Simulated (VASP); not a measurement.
# TeAs (I4/mmm) in VASP: a series of runs

Runs on TeAs. Level: PBEsol+D3(BJ). Tasks: single point.

All numbers are computed with VASP 6.6.1; they aren't measurements. Logs are shortened: lines on timing, memory, paths and dates and some standing lists are left out, and cuts for length are marked.

### 1 The cell of the first run

The structure is tetragonal, space group I4/mmm (No. 139). The conventional cell has a = 4.092 Å, b = 4.092 Å, c = 5.935 Å, α = 90.00°, β = 90.00°, γ = 90.00°. Within 3.8 Å of Te (site symmetry 4/mmm) lie 6 As at 2.89 to 2.97 Å. As (site symmetry 4/mmm) has 6 Te at 2.89 to 2.97 Å within 3.8 Å.

### 2 Single point, PBEsol+D3(BJ) (strain -0.0250 x Voigt [1, 1, 0, 0, 0, 0])

The input, INCAR:

```
PREC     = Accurate       # precision mode
ENCUT    = 520            # plane-wave cutoff, eV
EDIFF    = 1E-6           # SCF threshold, eV
ISMEAR   = 0              # smearing method
SIGMA    = 0.15           # smearing width, eV
LREAL    = False          # projectors in reciprocal space
LASPH    = True           # aspherical terms in the spheres
NELM     = 80             # most SCF steps
ALGO     = Normal         # electronic algorithm
ISIF     = 2              # what is computed and relaxed
LWAVE    = False          # write WAVECAR
LCHARG   = False          # write CHGCAR
GGA      = PS             # functional
IVDW     = 12             # dispersion correction
NBANDS   = 12             # bands
```

The input, KPOINTS:

```
Automatic mesh
0
Gamma
  14 14 14
```

The input, POSCAR:

```
TeAs
1.0
    0.0000000000      2.8934753250      2.9676670000
    2.8934753250      0.0000000000      2.9676670000
    2.8934753250      2.8934753250      0.0000000000
Te As
1 1
Direct
    0.5000000000      0.5000000000      0.5000000000
    0.0000000000      0.0000000000      0.0000000000
```

Potentials or basis: VASP PAW PBE potentials, release 64 (Te, As).

Started as:

```sh
$ cat potpaw_PBE.64/Te/POTCAR potpaw_PBE.64/As/POTCAR > POTCAR
$ mpirun -np 1 vasp_std > vasp.out
```

OUTCAR:

```text
PREC = Accurate
   ENCUT = 520
   EDIFF = 1E-6
   ISMEAR = 0
   LREAL = False
   LASPH = True
   NELM = 80
   ISIF = 2
   GGA = PS
   IVDW = 12
 IVDW          = 12

 ion  position               nearest neighbor table
   1  0.500  0.500  0.500-   2 2.89   2 2.89   2 2.89   2 2.89   2 2.97   2 2.97
   2  0.000  0.000  0.000-   1 2.89   1 2.89   1 2.89   1 2.89   1 2.97   1 2.97

  LATTYP: Found a body centered tetragonal cell.
 ALAT       =     4.0919920470
 C/A-ratio  =     1.4504754486

  Lattice vectors:

 A1 = (  -2.8934753250,   0.0000000000,   2.9676670000)
 A2 = (   2.8934753250,   0.0000000000,   2.9676670000)
 A3 = (   0.0000000000,   2.8934753250,  -2.9676670000)

Analysis of symmetry for initial positions (statically):
=====================================================================
 Subroutine PRICEL returns:
 Original cell was already a primitive cell.

 Routine SETGRP: Setting up the symmetry group for a
 body centered tetragonal supercell.

 Subroutine GETGRP returns: Found 16 space group operations
 (whereof 16 operations were pure point group operations)
 out of a pool of 16 trial point group operations.

The static configuration has the point symmetry D_4h.

Analysis of symmetry for dynamics (positions and initial velocities):
=====================================================================
 Subroutine PRICEL returns:
 Original cell was already a primitive cell.

 Routine SETGRP: Setting up the symmetry group for a
 body centered tetragonal supercell.

 Subroutine GETGRP returns: Found 16 space group operations
 (whereof 16 operations were pure point group operations)
 out of a pool of 16 trial point group operations.

The dynamic configuration has the point symmetry D_4h.

 Subroutine INISYM returns: Found 16 space group operations
 (whereof 16 operations are pure point group operations),
 and found     1 'primitive' translations

----------------------------------------------------------------------------------------

                                     Primitive cell

  volume of cell :      49.6918

  direct lattice vectors                    reciprocal lattice vectors
     0.000000000  2.893475325  2.967667000    -0.172802580  0.172802580  0.168482515
     2.893475325  0.000000000  2.967667000     0.172802580 -0.172802580  0.168482515
     2.893475325  2.893475325  0.000000000     0.172802580  0.172802580 -0.168482515

  length of vectors
     4.144785505  4.144785505  4.091992047     0.296829616  0.296829616  0.296829616

  position of ions in fractional coordinates (direct lattice)
     0.500000000  0.500000000  0.500000000
     0.000000000  0.000000000  0.000000000

  ion indices of the primitive-cell ions
   primitive index   ion index
                 1           1
                 2           2

----------------------------------------------------------------------------------------

 KPOINTS: Automatic mesh

Automatic generation of k-mesh.
 Grid dimensions read from file:
 generate k-points for:   14   14   14

 Generating k-lattice:

  Cartesian coordinates                     Fractional coordinates (reciprocal lattice)
    -0.012343041  0.012343041  0.012034465     0.071428571  0.000000000  0.000000000
     0.012343041 -0.012343041  0.012034465     0.000000000  0.071428571  0.000000000
     0.012343041  0.012343041 -0.012034465     0.000000000  0.000000000  0.071428571

  Length of vectors
     0.021202115  0.021202115  0.021202115

  Shift w.r.t. Gamma in fractional coordinates (k-lattice)
     0.000000000  0.000000000  0.000000000

 Subroutine IBZKPT returns following result:
 ===========================================

 Found    244 irreducible k-points:

 Following reciprocal coordinates:
            Coordinates               Weight
  0.000000  0.000000  0.000000      1.000000
  0.071429 -0.000000  0.000000      8.000000
  0.142857 -0.000000  0.000000      8.000000
  0.214286 -0.000000  0.000000      8.000000
  0.285714 -0.000000  0.000000      8.000000
  0.357143  0.000000  0.000000      8.000000
[... 16 lines left out ...]
  0.214286  0.142857  0.000000      8.000000
  0.285714  0.142857  0.000000      8.000000
 [... further k-points ...]
   k-points           NKPTS =    244   k-points in BZ     NKDIM =    244   number of bands    NBANDS=     12
   number of dos      NEDOS =    301   number of ions     NIONS =      2
   total plane-waves  NPLWV =  30720
   dimension x,y,z NGX =    32 NGY =   32 NGZ =   30
   dimension x,y,z NGXF=    64 NGYF=   64 NGZF=   60
   ions per type =               1   1
   NGX,Y,Z   is equivalent  to a cutoff of  12.84, 12.84, 12.19 a.u.
   NGXF,Y,Z  is equivalent  to a cutoff of  25.67, 25.67, 24.38 a.u.
 SYSTEM =  unknown system
   PREC   = accura    normal or accurate (medium, high low for compatibility)
   ISTART =      0    job   : 0-new  1-cont  2-samecut
   ICHARG =      2    charge: 1-file 2-atom 10-const
   ISPIN  =      1    spin polarized calculation?
[... 70 lines left out ...]
      9      11.5443      0.00000
     10      11.7955      0.00000
     11      11.7955      0.00000
     12      13.6246      0.00000

 k-point     2 :       0.0714   -0.0000    0.0000
  band No.  band energies     occupation
      1      -7.6752      2.00000
      2      -0.0986      2.00000
      3       4.0849      2.00000
      4       4.1591      2.00000
      5       4.5259      2.00000
      6       8.6452      0.00000
      7       9.3094      0.00000
      8       9.3626      0.00000
      9      11.5880      0.00000
     10      11.8165      0.00000
     11      11.9089      0.00000
     12      13.9717      0.00000

 k-point     3 :       0.1429   -0.0000    0.0000
  band No.  band energies     occupation
      1      -7.4984      2.00000
      2      -0.6931      2.00000
      3       4.1385      2.00000
      4       4.3109      2.00000
      5       4.6621      2.00000
      6       8.1129      0.00000
      7       8.6637      0.00000
      8       8.8242      0.00000
      9      11.6405      0.00000
     10      12.1255      0.00000
     11      12.2446      0.00000
     12      14.8544      0.00000

 k-point     4 :       0.2143   -0.0000    0.0000
  band No.  band energies     occupation
      1      -7.2059      2.00000
      2      -1.4872      2.00000
      3       4.2384      2.00000
      4       4.4155      2.00000
      5       4.8912      2.00000
      6       7.4715      0.00000
      7       7.9091      0.00000
      8       8.1824      0.00000
      9      11.9044      0.00000
     10      12.7051      0.00000
     11      12.7912      0.00000
     12      16.0391      0.00000

 k-point     5 :       0.2857   -0.0000    0.0000
  band No.  band energies     occupation
      1      -6.8011      2.00000
      2      -2.3625      2.00000
      3       4.3963      2.00000
      4       4.5280      2.00000
      5       5.1201      2.00000
      6       6.8378      1.28952
      7       7.1701      0.00575
      8       7.5563      0.00000
      9      12.4701      0.00000
     10      13.4966      0.00000
     11      13.5338      0.00000
     12      17.3315      0.00000
[... 228 lines left out ...]
      1      -7.5722      2.00000
      2      -0.4679      2.00000
      3       4.1819      2.00000
      4       4.2648      2.00000
      5       4.5339      2.00000
      6       8.5971      0.00000
      7       8.7442      0.00000
      8       9.0141      0.00000
      9      11.5596      0.00000
     10      11.9597      0.00000
     11      12.1782      0.00000
     12      13.8667      0.00000

 k-point    22 :       0.1429    0.1429    0.0000
  band No.  band energies     occupation
      1      -7.4422      2.00000
      2      -0.6468      2.00000
      3       3.6210      2.00000
      4       3.6210      2.00000
      5       5.8266      2.00000
      6       6.3827      2.00000
      7       9.8465      0.00000
      8       9.8465      0.00000
      9      10.6146      0.00000
     10      12.8789      0.00000
     11      12.8789      0.00000
     12      14.3142      0.00000

 k-point    23 :       0.2143    0.1429    0.0000
  band No.  band energies     occupation
      1      -7.2415      2.00000
      2      -1.0873      2.00000
      3       3.4722      2.00000
      4       3.5267      2.00000
      5       5.3276      2.00000
      6       6.6107      1.98803
      7       9.6903      0.00000
      8       9.7506      0.00000
      9      10.4603      0.00000
     10      13.3992      0.00000
     11      13.4726      0.00000
     12      14.8221      0.00000

 k-point    24 :       0.2857    0.1429    0.0000
  band No.  band energies     occupation
      1      -6.9294      2.00000
      2      -1.7555      2.00000
      3       3.4145      2.00000
      4       3.5851      2.00000
      5       4.5893      2.00000
      6       7.0772      0.05939
      7       9.1630      0.00000
      8       9.3460      0.00000
      9      10.6522      0.00000
     10      14.0051      0.00000
     11      14.2312      0.00000
     12      15.8879      0.00000

 [... further k-points ...]

------------------------ aborting loop because EDIFF is reached ----------------------------------------

 Edisp (eV)   -0.85909

 E8    (eV) :    -0.5697

  FORCE on cell =-STRESS in cart. coord.  units (eV):
  Direction    XX          YY          ZZ          XY          YZ          ZX
  --------------------------------------------------------------------------------------
  -------------------------------------------------------------------------------------
  Total      -0.36951    -0.36951    -1.32954     0.00000     0.00000    -0.00000
  in kB     -11.91369   -11.91369   -42.86750     0.00000     0.00000    -0.00000
  external pressure =      -22.23 kB  Pullay stress =        0.00 kB

 VOLUME and BASIS-vectors are now :
 -----------------------------------------------------------------------------
  energy-cutoff  :      520.00
  volume of cell :       49.69
      direct lattice vectors                 reciprocal lattice vectors
     0.000000000  2.893475325  2.967667000    -0.172802580  0.172802580  0.168482515
     2.893475325  0.000000000  2.967667000     0.172802580 -0.172802580  0.168482515
     2.893475325  2.893475325  0.000000000     0.172802580  0.172802580 -0.168482515

 POSITION                                       TOTAL-FORCE (eV/Angst)
 -----------------------------------------------------------------------------------
      2.89348      2.89348      2.96767        -0.000000      0.000000      0.000000
      0.00000      0.00000      0.00000         0.000000     -0.000000     -0.000000
 -----------------------------------------------------------------------------------
    total drift:                                0.000000     -0.000000     -0.000000

  FREE ENERGIE OF THE ION-ELECTRON SYSTEM (eV)
  ---------------------------------------------------
  free  energy   TOTEN  =        -9.3565053153 eV

  energy  without entropy=       -9.3468160120  energy(sigma->0) =       -9.35166066
```

It took 35 s on 1 thread of Intel Xeon 6975P-C (Granite Rapids), shared host; peak memory 0.31 GiB.

Results:

```
Free energy                : -9.3565 eV
Pressure                   : -2.2 GPa
Band gap on the k mesh     : zero (an odd number of electrons rules out a gap without spin polarisation)
Dispersion energy per atom : -0.430 eV
```

Levels at points of the mesh, in eV from the Fermi level:
| k point | band 2 | band 3 | band 4 | band 5 | band 6 | band 7 | band 8 | band 9 |
| --- | --- | --- | --- | --- | --- | --- | --- | --- |
| (0.00, 0.00, 0.00) | -6.75 | -2.81 | -2.81 | -2.38 | 1.99 | 2.71 | 2.71 | 4.67 |
| (0.50, 0.00, 0.00) | -11.53 | -1.82 | -1.73 | -1.34 | -1.28 | -1.22 | -0.49 | 8.50 |
| (0.50, 0.50, 0.00) | -9.25 | -6.76 | -4.62 | -4.62 | 1.93 | 4.43 | 4.43 | 5.86 |
| (0.50, 0.00, 0.50) | -9.61 | -6.85 | -4.87 | -4.48 | 1.89 | 3.97 | 4.69 | 6.31 |

Caveat: the cell differs from its parent crystal (strain -0.0250 x Voigt [1, 1, 0, 0, 0, 0]); the PAW data sets were made with another functional, which shifts forces and pressure a little; spin-orbit coupling is left out, which moves the levels of the heavy elements.

### 3 Single point, PBEsol+D3(BJ) (strain +0.0250 x Voigt [1, 1, 0, 0, 0, 0])

The input, INCAR:

```
ALGO     = Normal         # electronic algorithm
EDIFF    = 1E-6           # SCF threshold, eV
ENCUT    = 520            # plane-wave cutoff, eV
GGA      = PS             # functional
ISIF     = 2              # what is computed and relaxed
ISMEAR   = 0              # smearing method
IVDW     = 12             # dispersion correction
LASPH    = True           # aspherical terms in the spheres
LCHARG   = False          # write CHGCAR
LREAL    = False          # projectors in reciprocal space
LWAVE    = False          # write WAVECAR
NBANDS   = 12             # bands
NELM     = 60             # most SCF steps
PREC     = Accurate       # precision mode
SIGMA    = 0.15           # smearing width, eV
```

The input, KPOINTS:

```
k-points
0
Gamma
  14 14 14
```

The input, POSCAR:

```
TeAs
1.0
    0.0000000000      3.0418586750      2.9676670000
    3.0418586750      0.0000000000      2.9676670000
    3.0418586750      3.0418586750      0.0000000000
Te As
1 1
Direct
    0.5000000000      0.5000000000      0.5000000000
    0.0000000000      0.0000000000      0.0000000000
```

Potentials or basis: VASP PAW PBE potentials, release 64 (Te, As).

Started as:

```sh
$ cat potpaw_PBE.64/Te/POTCAR potpaw_PBE.64/As/POTCAR > POTCAR
$ mpirun -np 1 vasp_std > vasp.out
```

Wall time 34 s (1 thread of Intel Xeon 6975P-C (Granite Rapids), shared host); peak memory 0.32 GiB.

The run converged. Its results:

| Quantity | Value |
| --- | --- |
| Free energy | -9.1871 eV |
| Pressure | -7.6 GPa |
| Band gap on the k mesh | zero (an odd number of electrons rules out a gap without spin polarisation) |
| Dispersion energy per atom | -0.388 eV |

Stress tensor (GPa, compression positive):
```
-8.28  0.00  0.00
 0.00 -8.28  0.00
 0.00  0.00 -6.34
```

Levels at points of the mesh, in eV from the Fermi level:
| k point | band 2 | band 3 | band 4 | band 5 | band 6 | band 7 | band 8 | band 9 |
| --- | --- | --- | --- | --- | --- | --- | --- | --- |
| (0.00, 0.00, 0.00) | -7.21 | -2.65 | -2.26 | -2.26 | 2.04 | 2.04 | 2.68 | 5.01 |
| (0.50, 0.00, 0.00) | -11.02 | -1.57 | -1.55 | -1.25 | -1.07 | -1.05 | -0.53 | 8.21 |
| (0.50, 0.50, 0.00) | -9.65 | -6.10 | -4.15 | -4.15 | 2.35 | 3.79 | 3.79 | 5.61 |
| (0.50, 0.00, 0.50) | -9.34 | -6.01 | -4.29 | -3.93 | 2.40 | 3.56 | 4.20 | 5.21 |

Caveat: the cell differs from its parent crystal (strain +0.0250 x Voigt [1, 1, 0, 0, 0, 0]); the cell stands under tension; the PAW data sets were made with another functional, which shifts forces and pressure a little; spin-orbit coupling is left out, which moves the levels of the heavy elements.

### 4 Single point, PBEsol+D3(BJ) (strain -0.0500 x Voigt [1, 1, 0, 0, 0, 0])

The input, INCAR:

```
PREC = Accurate ; ENCUT = 520
EDIFF = 1E-6 ; ISMEAR = 0
SIGMA = 0.15 ; LREAL = False
LASPH = True ; NELM = 60
ALGO = Normal ; ISIF = 2
LWAVE = False ; LCHARG = True
GGA = PS ; IVDW = 12
LELF = True ; LVHAR = True
NBANDS = 12
```

The input, KPOINTS:

```
regular mesh
0
Gamma
  14 14 14
```

The input, POSCAR:

```
TeAs
1.0
    0.0000000000      2.8192836500      2.9676670000
    2.8192836500      0.0000000000      2.9676670000
    2.8192836500      2.8192836500      0.0000000000
Te As
1 1
Direct
    0.5000000000      0.5000000000      0.5000000000
    0.0000000000      0.0000000000      0.0000000000
```

Started as:

```sh
$ cat potpaw_PBE.64/Te/POTCAR potpaw_PBE.64/As/POTCAR > POTCAR
$ mpirun -np 1 vasp_std > vasp.out
```

It took 40 s on 1 thread of Intel Xeon 6975P-C (Granite Rapids), shared host; peak memory 0.29 GiB.

Results (log left out):

- Free energy: -9.3312 eV
- Pressure: 2.1 GPa
- Band gap on the k mesh: zero (an odd number of electrons rules out a gap without spin polarisation)
- Dispersion energy per atom: -0.453 eV

Stress tensor (GPa, compression positive):
```
 4.71  0.00  0.00
 0.00  4.71  0.00
 0.00  0.00 -3.03
```

Levels at points of the mesh, in eV from the Fermi level:
| k point | band 3 | band 4 | band 5 | band 6 | band 7 | band 8 |
| --- | --- | --- | --- | --- | --- | --- |
| (0.00, 0.00, 0.00) | -3.12 | -3.12 | -2.23 | 1.57 | 3.10 | 3.10 |
| (0.50, 0.00, 0.00) | -2.04 | -1.80 | -1.55 | -1.40 | -1.13 | -0.41 |
| (0.50, 0.50, 0.00) | -7.15 | -4.87 | -4.87 | 1.70 | 4.80 | 4.80 |
| (0.50, 0.00, 0.50) | -7.34 | -5.40 | -4.60 | 1.60 | 3.83 | 5.36 |

Caveat: the cell differs from its parent crystal (strain -0.0500 x Voigt [1, 1, 0, 0, 0, 0]); the PAW data sets were made with another functional, which shifts forces and pressure a little; spin-orbit coupling is left out, which moves the levels of the heavy elements.

### 5 Summary

```csv
cell,gap on the mesh (eV),pressure (GPa)
"a = 4.145, b = 4.145, c = 4.092 Å, angles 60.4, 60.4, 59.2°, 2 atoms",none,-2.2
"a = 4.250, b = 4.250, c = 4.302 Å, angles 59.6, 59.6, 60.8°, 2 atoms",none,-7.6
"a = 4.093, b = 4.093, c = 3.987 Å, angles 60.9, 60.9, 58.3°, 2 atoms",none,2.1
```

Alike in all rows: task single point; level PBEsol+D3(BJ); potentials or basis VASP PAW PBE potentials, release 64 (Te, As); no spin polarisation; k mesh 14 × 14 × 14; cutoff (eV) 520; smearing gaussian 0.15 eV.

Caveats: the PAW data sets were made with another functional, which shifts forces and pressure a little; spin-orbit coupling is left out, which moves the levels of the heavy elements; the cell stands under tension (at least some runs).

Absolute energies hang on the potentials; compare differences alone.
